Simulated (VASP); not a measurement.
# Ca3GeN (Pm-3m) in VASP: a series of runs

The runs below take Ca3GeN through single point, with r2SCAN.

All numbers are computed with VASP 6.6.1; they aren't measurements. Logs are shortened: lines on timing, memory, paths and dates and some standing lists are left out, and cuts for length are marked.

**1. The cell of the first run**

It takes space group Pm-3m (No. 221, cubic). Conventional cell: a = 4.840 Å, b = 4.840 Å, c = 4.840 Å, α = 90.00°, β = 90.00°, γ = 90.00°. Within 3.2 Å of Ca (site symmetry 4/mmm) lie 2 N at 2.42 Å. Within 4.5 Å of Ge (site symmetry m-3m) lie 12 Ca at 3.42 Å and 8 N at 4.19 Å. N (site symmetry m-3m) has 6 Ca at 2.42 Å within 3.2 Å.

**2. Single point, r2SCAN (22.67 Å³/atom)**

The input, POSCAR:

```
Ca3GeN
1.0
    4.8395962903      0.0000000000      0.0000000000
    0.0000000000      4.8395962903      0.0000000000
    0.0000000000      0.0000000000      4.8395962903
Ca Ge N
3 1 1
Direct
    0.0000000000      0.5000000000      0.5000000000
    0.5000000000      0.0000000000      0.5000000000
    0.5000000000      0.5000000000      0.0000000000
    0.0000000000      0.0000000000      0.0000000000
    0.5000000000      0.5000000000      0.5000000000
```

The input, INCAR.step1:

```
ALGO = Normal ; EDIFF = 1E-4
ENCUT = 520 ; GGA = PE
ISMEAR = 0 ; LASPH = T
LCHARG = F ; LREAL = F
LWAVE = T ; NBANDS = 32
NELM = 100 ; PREC = Accurate
SIGMA = 0.1
```

The input, INCAR.step2:

```
ALGO = Normal ; EDIFF = 1E-6
ENCUT = 520 ; ISIF = 2
ISMEAR = 0 ; ISTART = 1
LASPH = T ; LCHARG = F
LMIXTAU = T ; LREAL = F
LWAVE = F ; METAGGA = R2SCAN
NBANDS = 32 ; NELM = 100
PREC = Accurate ; SIGMA = 0.1
```

The input, KPOINTS:

```
k-points
0
Gamma
  8 8 8
```

Potentials or basis: VASP PAW PBE potentials, release 64 (Ca_sv, Ge_d, N).

The run is started by

```sh
> cat potpaw_PBE.64/Ca_sv/POTCAR potpaw_PBE.64/Ge_d/POTCAR potpaw_PBE.64/N/POTCAR > POTCAR
> cp INCAR.step1 INCAR
> mpirun -np 1 vasp_std > vasp.out
> cp INCAR.step2 INCAR
> mpirun -np 1 vasp_std > vasp.out
```

OUTCAR:

```text
EDIFF = 1E-6
   ENCUT = 520
   ISIF = 2
   ISMEAR = 0
   ISTART = 1
   LASPH = T
   LREAL = F
   METAGGA = R2SCAN
   NELM = 100
   PREC = Accurate

 ion  position               nearest neighbor table
   1  0.000  0.500  0.500-   5 2.42   5 2.42
   2  0.500  0.000  0.500-   5 2.42   5 2.42
   3  0.500  0.500  0.000-   5 2.42   5 2.42
   4  0.000  0.000  0.000-
   5  0.500  0.500  0.500-   1 2.42   2 2.42   3 2.42   3 2.42   2 2.42   1 2.42

  LATTYP: Found a simple cubic cell.
 ALAT       =     4.8395962903

  Lattice vectors:

 A1 = (   4.8395962903,   0.0000000000,   0.0000000000)
 A2 = (   0.0000000000,   4.8395962903,   0.0000000000)
 A3 = (   0.0000000000,   0.0000000000,   4.8395962903)

Analysis of symmetry for initial positions (statically):
=====================================================================
 Subroutine PRICEL returns:
 Original cell was already a primitive cell.

 Routine SETGRP: Setting up the symmetry group for a
 simple cubic supercell.

 Subroutine GETGRP returns: Found 48 space group operations
 (whereof 48 operations were pure point group operations)
 out of a pool of 48 trial point group operations.

The static configuration has the point symmetry O_h .

Analysis of symmetry for dynamics (positions and initial velocities):
=====================================================================
 Subroutine PRICEL returns:
 Original cell was already a primitive cell.

 Routine SETGRP: Setting up the symmetry group for a
 simple cubic supercell.

 Subroutine GETGRP returns: Found 48 space group operations
 (whereof 48 operations were pure point group operations)
 out of a pool of 48 trial point group operations.

The dynamic configuration has the point symmetry O_h .

 Subroutine INISYM returns: Found 48 space group operations
 (whereof 48 operations are pure point group operations),
 and found     1 'primitive' translations

----------------------------------------------------------------------------------------

                                     Primitive cell

  volume of cell :     113.3515

  direct lattice vectors                    reciprocal lattice vectors
     4.839596290  0.000000000  0.000000000     0.206628805  0.000000000  0.000000000
     0.000000000  4.839596290  0.000000000     0.000000000  0.206628805  0.000000000
     0.000000000  0.000000000  4.839596290     0.000000000  0.000000000  0.206628805

  length of vectors
     4.839596290  4.839596290  4.839596290     0.206628805  0.206628805  0.206628805

  position of ions in fractional coordinates (direct lattice)
     0.000000000  0.500000000  0.500000000
     0.500000000  0.000000000  0.500000000
     0.500000000  0.500000000  0.000000000
     0.000000000  0.000000000  0.000000000
     0.500000000  0.500000000  0.500000000

  ion indices of the primitive-cell ions
   primitive index   ion index
                 1           1
                 2           2
                 3           3
                 4           4
                 5           5

----------------------------------------------------------------------------------------

 KPOINTS: k-points

Automatic generation of k-mesh.
 Grid dimensions read from file:
 generate k-points for:    8    8    8

 Generating k-lattice:

  Cartesian coordinates                     Fractional coordinates (reciprocal lattice)
     0.025828601  0.000000000  0.000000000     0.125000000  0.000000000  0.000000000
     0.000000000  0.025828601  0.000000000     0.000000000  0.125000000  0.000000000
     0.000000000  0.000000000  0.025828601     0.000000000  0.000000000  0.125000000

  Length of vectors
     0.025828601  0.025828601  0.025828601

  Shift w.r.t. Gamma in fractional coordinates (k-lattice)
     0.000000000  0.000000000  0.000000000

 Subroutine IBZKPT returns following result:
 ===========================================

 Found     35 irreducible k-points:

 Following reciprocal coordinates:
            Coordinates               Weight
  0.000000  0.000000  0.000000      1.000000
  0.125000  0.000000  0.000000      6.000000
  0.250000  0.000000  0.000000      6.000000
  0.375000  0.000000  0.000000      6.000000
  0.500000  0.000000  0.000000      3.000000
  0.125000  0.125000  0.000000     12.000000
[... 16 lines left out ...]
  0.375000  0.375000  0.125000     24.000000
  0.500000  0.375000  0.125000     24.000000
 [... further k-points ...]
   k-points           NKPTS =     35   k-points in BZ     NKDIM =     35   number of bands    NBANDS=     32
   number of dos      NEDOS =    301   number of ions     NIONS =      5
   total plane-waves  NPLWV =  46656
   dimension x,y,z NGX =    36 NGY =   36 NGZ =   36
   dimension x,y,z NGXF=    72 NGYF=   72 NGZF=   72
   ions per type =               3   1   1
   NGX,Y,Z   is equivalent  to a cutoff of  12.37, 12.37, 12.37 a.u.
   NGXF,Y,Z  is equivalent  to a cutoff of  24.73, 24.73, 24.73 a.u.
 SYSTEM =  unknown system
   PREC   = accura    normal or accurate (medium, high low for compatibility)
   ISTART =      1    job   : 0-new  1-cont  2-samecut
   ICHARG =      0    charge: 1-file 2-atom 10-const
   ISPIN  =      1    spin polarized calculation?
   LNONCOLLINEAR =      F non collinear calculations
   LSORBIT =      F    spin-orbit coupling
   LASPH  =      T    aspherical Exc in radial PAW
   ENCUT  =  520.0 eV  38.22 Ry    6.18 a.u.   9.00  9.00  9.00*2*pi/ulx,y,z
   NELM   =    100;   NELMIN=  2; NELMDL=  0     # of ELM steps
   EDIFF  = 0.1E-05   stopping-criterion for ELM
   LREAL  =      F    real-space projection
   EDIFFG = 0.1E-04   stopping-criterion for IOM
   NSW    =      0    number of steps for IOM
   IBRION =     -1    ionic relax: 0-MD 1-quasi-New 2-CG
   NFREE  =      0    steps in history (QN), initial steepest desc. (CG)
   ISIF   =      2    stress and relaxation
   ISYM   =      2    0-nonsym 1-usesym 2-fastsym
   POTIM  = 0.5000    time-step for ionic-motion
   TEBEG  =    0.0;   TEEND  =   0.0 temperature during run
   PSTRESS=    0.0 pullay stress
   NELECT =      49.0000    total number of electrons
   NUPDOWN=      -1.0000    fix difference up-down
   EMIN   =  10.00;   EMAX   =-10.00  energy-range for DOS
   EFERMI =   0.00;   METHOD = LEGACY
   ISMEAR =     0;   SIGMA  =   0.10  broadening in eV -4-tet -1-fermi 0-gaus
   EFERMI_NEDOS =   21; number of points for ismear=-14 and -15
   IALGO  =     38    algorithm
   IMIX   =      4    mixing-type and parameters
     AMIX     =   0.40;   BMIX     =  1.00
     AMIX_MAG =   1.60;   BMIX_MAG =  1.00
  volume/ion in A,a.u.               =      22.67       152.99
  Fermi-wavevector in a.u.,A,eV,Ry     =   1.237840  2.339178 20.847486  1.532247
  Thomas-Fermi vector in A             =   2.372390
   LORBIT       =      0    0 simple, 1 ext, 2 COOP (PROOUT), +10 PAW based schemes
   METAGGA = R2SCAN    functional components
   LHFCALC =     F    Hartree Fock is set to
   AEXX    =    0.0000 exact exchange contribution
   IVDW    =     0    specifies the selected vdW correction
   LEPSILON=     F    determine dielectric tensor
   LRPA    =     F    only Hartree local field effects (RPA)
 non-spin polarized calculation
 Gauss-broadening in eV      SIGMA  =   0.10
  energy-cutoff  :      520.00
  volume of cell :      113.35
 maximum number of plane-waves:      3112
 NGX is ok and might be reduce to    36
   NGX = 17   NGY = 17   NGZ = 17

 number of electron      48.9999957 magnetization

 Free energy of the ion-electron system (eV)
  ---------------------------------------------------
  ext. energy  EPLUGINS =         0.00000000
  ---------------------------------------------------
  free energy    TOTEN  =       -48.41989023 eV

  energy without entropy =      -48.40010740  energy(sigma->0) =      -48.40999881

 E-fermi :   2.8853     XC(G=0): -10.0052

 val. band max:        2.8475914382   @ k =   0.5000   0.2500   0.0000
 cond. band min:       2.8966646781   @ k =   0.5000   0.1250   0.0000
 fundamental gap:      0.0490732400
 Fermi energy:         2.8853259039

 k-point     1 :       0.0000    0.0000    0.0000
  band No.  band energies     occupation
      1     -38.6989      2.00000
      2     -38.6181      2.00000
      3     -38.6181      2.00000
      4     -20.8364      2.00000
      5     -20.8364      2.00000
      6     -20.8364      2.00000
[... 24 lines left out ...]
     31       5.7222      0.00000
     32       8.2440      0.00000

 k-point     2 :       0.1250    0.0000    0.0000
  band No.  band energies     occupation
      1     -38.6961      2.00000
      2     -38.6208      2.00000
      3     -38.6181      2.00000
      4     -20.8366      2.00000
      5     -20.8366      2.00000
      6     -20.8364      2.00000
[... 24 lines left out ...]
     31       6.3035      0.00000
     32       8.1201      0.00000

 k-point     3 :       0.2500    0.0000    0.0000
  band No.  band energies     occupation
      1     -38.6885      2.00000
      2     -38.6282      2.00000
      3     -38.6180      2.00000
      4     -20.8371      2.00000
      5     -20.8371      2.00000
      6     -20.8364      2.00000
[... 24 lines left out ...]
     31       7.2168      0.00000
     32       7.8046      0.00000

 k-point     4 :       0.3750    0.0000    0.0000
  band No.  band energies     occupation
      1     -38.6782      2.00000
      2     -38.6383      2.00000
      3     -38.6179      2.00000
      4     -20.8377      2.00000
      5     -20.8377      2.00000
      6     -20.8364      2.00000
[... 654 lines left out ...]
     31       7.2753      0.00000
     32       8.2847      0.00000

 k-point    23 :       0.3750    0.3750    0.1250
  band No.  band energies     occupation
      1     -38.6601      2.00000
      2     -38.6404      2.00000
      3     -38.6329      2.00000
      4     -20.8375      2.00000
      5     -20.8375      2.00000
      6     -20.8370      2.00000
[... 24 lines left out ...]
     31       7.5740      0.00000
     32       8.1780      0.00000

 k-point    24 :       0.5000    0.3750    0.1250
  band No.  band energies     occupation
      1     -38.6540      2.00000
      2     -38.6443      2.00000
      3     -38.6349      2.00000
      4     -20.8376      2.00000
      5     -20.8375      2.00000
      6     -20.8369      2.00000
[... 24 lines left out ...]
     31       7.5781      0.00000
     32       8.0852      0.00000

 [... further k-points ...]

------------------------ aborting loop because EDIFF is reached ----------------------------------------

  FORCE on cell =-STRESS in cart. coord.  units (eV):
  Direction    XX          YY          ZZ          XY          YZ          ZX
  --------------------------------------------------------------------------------------
  -------------------------------------------------------------------------------------
  Total       -0.9491889     -0.9491889     -0.9491889      0.0000000      0.0000000     -0.0000000
  in kB      -13.4163951    -13.4163951    -13.4163951      0.0000000      0.0000000     -0.0000000
  external PRESSURE =     -13.4163951 kB  Pullay stress =       0.0000000 kB

 VOLUME and BASIS-vectors are now :
 -----------------------------------------------------------------------------
  energy-cutoff  :      520.00
  volume of cell :      113.35
      direct lattice vectors                 reciprocal lattice vectors
     4.839596290  0.000000000  0.000000000     0.206628805  0.000000000  0.000000000
     0.000000000  4.839596290  0.000000000     0.000000000  0.206628805  0.000000000
     0.000000000  0.000000000  4.839596290     0.000000000  0.000000000  0.206628805

 POSITION                                       TOTAL-FORCE (eV/Angst)
 -----------------------------------------------------------------------------------
      0.00000      2.41980      2.41980         0.000000      0.000000      0.000000
      2.41980      0.00000      2.41980         0.000000      0.000000      0.000000
      2.41980      2.41980      0.00000         0.000000      0.000000      0.000000
      0.00000      0.00000      0.00000         0.000000      0.000000      0.000000
      2.41980      2.41980      2.41980         0.000000      0.000000      0.000000
 -----------------------------------------------------------------------------------
    total drift:                                0.000000      0.000000      0.000000

  FREE ENERGIE OF THE ION-ELECTRON SYSTEM (eV)
  ---------------------------------------------------
  free  energy   TOTEN  =       -48.4198902256 eV

  energy  without entropy=      -48.4001073970  energy(sigma->0) =      -48.40999881
```

Run time: 2.9 min. Hardware: 1 thread of Intel Xeon 6975P-C (Granite Rapids), shared host; peak memory 0.3 GiB.

What came out:

```
Free energy            : -48.4199 eV
Pressure               : -1.3 GPa
Band gap on the k mesh : zero (an odd number of electrons rules out a gap without spin polarisation)
```

Caveat: the PAW data sets were made with another functional, which shifts forces and pressure a little.

**3. Single point, r2SCAN (23.33 Å³/atom)**

This run uses another cell than the first one, of 23.33 Å³/atom.

POSCAR, as its differences from that of step 2:

```diff
@@ -2,5 +2,5 @@
 1.0
-    4.8395962903      0.0000000000      0.0000000000
-    0.0000000000      4.8395962903      0.0000000000
-    0.0000000000      0.0000000000      4.8395962903
+    4.8861337249      0.0000000000      0.0000000000
+    0.0000000000      4.8861337249      0.0000000000
+    0.0000000000      0.0000000000      4.8861337249
 Ca Ge N
```

The input, INCAR.step1:

```
SYSTEM = Ca3GeN
ALGO = Normal ; EDIFF = 1E-4
ENCUT = 520 ; GGA = PE
ISMEAR = 0 ; LASPH = .TRUE.
LCHARG = .FALSE. ; LREAL = .FALSE.
LWAVE = .TRUE. ; NBANDS = 32
NELM = 100 ; PREC = Accurate
SIGMA = 0.1
```

The input, INCAR.step2:

```
SYSTEM = Ca3GeN
ALGO = Normal ; EDIFF = 1E-6
ENCUT = 520 ; ISIF = 2
ISMEAR = 0 ; ISTART = 1
LASPH = .TRUE. ; LCHARG = .FALSE.
LMIXTAU = .TRUE. ; LREAL = .FALSE.
LWAVE = .FALSE. ; METAGGA = R2SCAN
NBANDS = 32 ; NELM = 100
PREC = Accurate ; SIGMA = 0.1
```

The input, KPOINTS:

```
k-points
0
G
  8 8 8
  0 0 0
```

Potentials or basis: VASP PAW PBE potentials, release 64 (Ca_sv, Ge_d, N).

The run is started by

```sh
> cat potpaw_PBE.64/Ca_sv/POTCAR potpaw_PBE.64/Ge_d/POTCAR potpaw_PBE.64/N/POTCAR > POTCAR
> cp INCAR.step1 INCAR
> mpirun -np 1 vasp_std > vasp.out
> cp INCAR.step2 INCAR
> mpirun -np 1 vasp_std > vasp.out
```

It took 3.2 min on 1 thread of Intel Xeon 6975P-C (Granite Rapids), shared host; peak memory 0.3 GiB.

Results (log left out):

```
Free energy            : -48.3785 eV
Pressure               : -2.8 GPa
Band gap on the k mesh : zero (an odd number of electrons rules out a gap without spin polarisation)
```

Levels at points of the mesh, in eV from the Fermi level:
```csv
k point,band 22,band 23,band 24,band 25,band 26,band 27,band 28,band 29
"(0.00, 0.00, 0.00)",-0.80,0.99,0.99,0.99,1.46,1.46,2.54,2.54
"(0.50, 0.00, 0.00)",-0.81,-0.81,0.03,0.03,2.49,3.11,3.39,4.08
"(0.50, 0.50, 0.00)",-1.03,-0.74,-0.74,-0.09,3.34,3.77,3.77,4.12
"(0.50, 0.50, 0.50)",-2.28,-0.78,-0.78,-0.78,3.10,3.10,3.10,4.45
```

Caveat: the PAW data sets were made with another functional, which shifts forces and pressure a little.

[end of part 1 of 2]
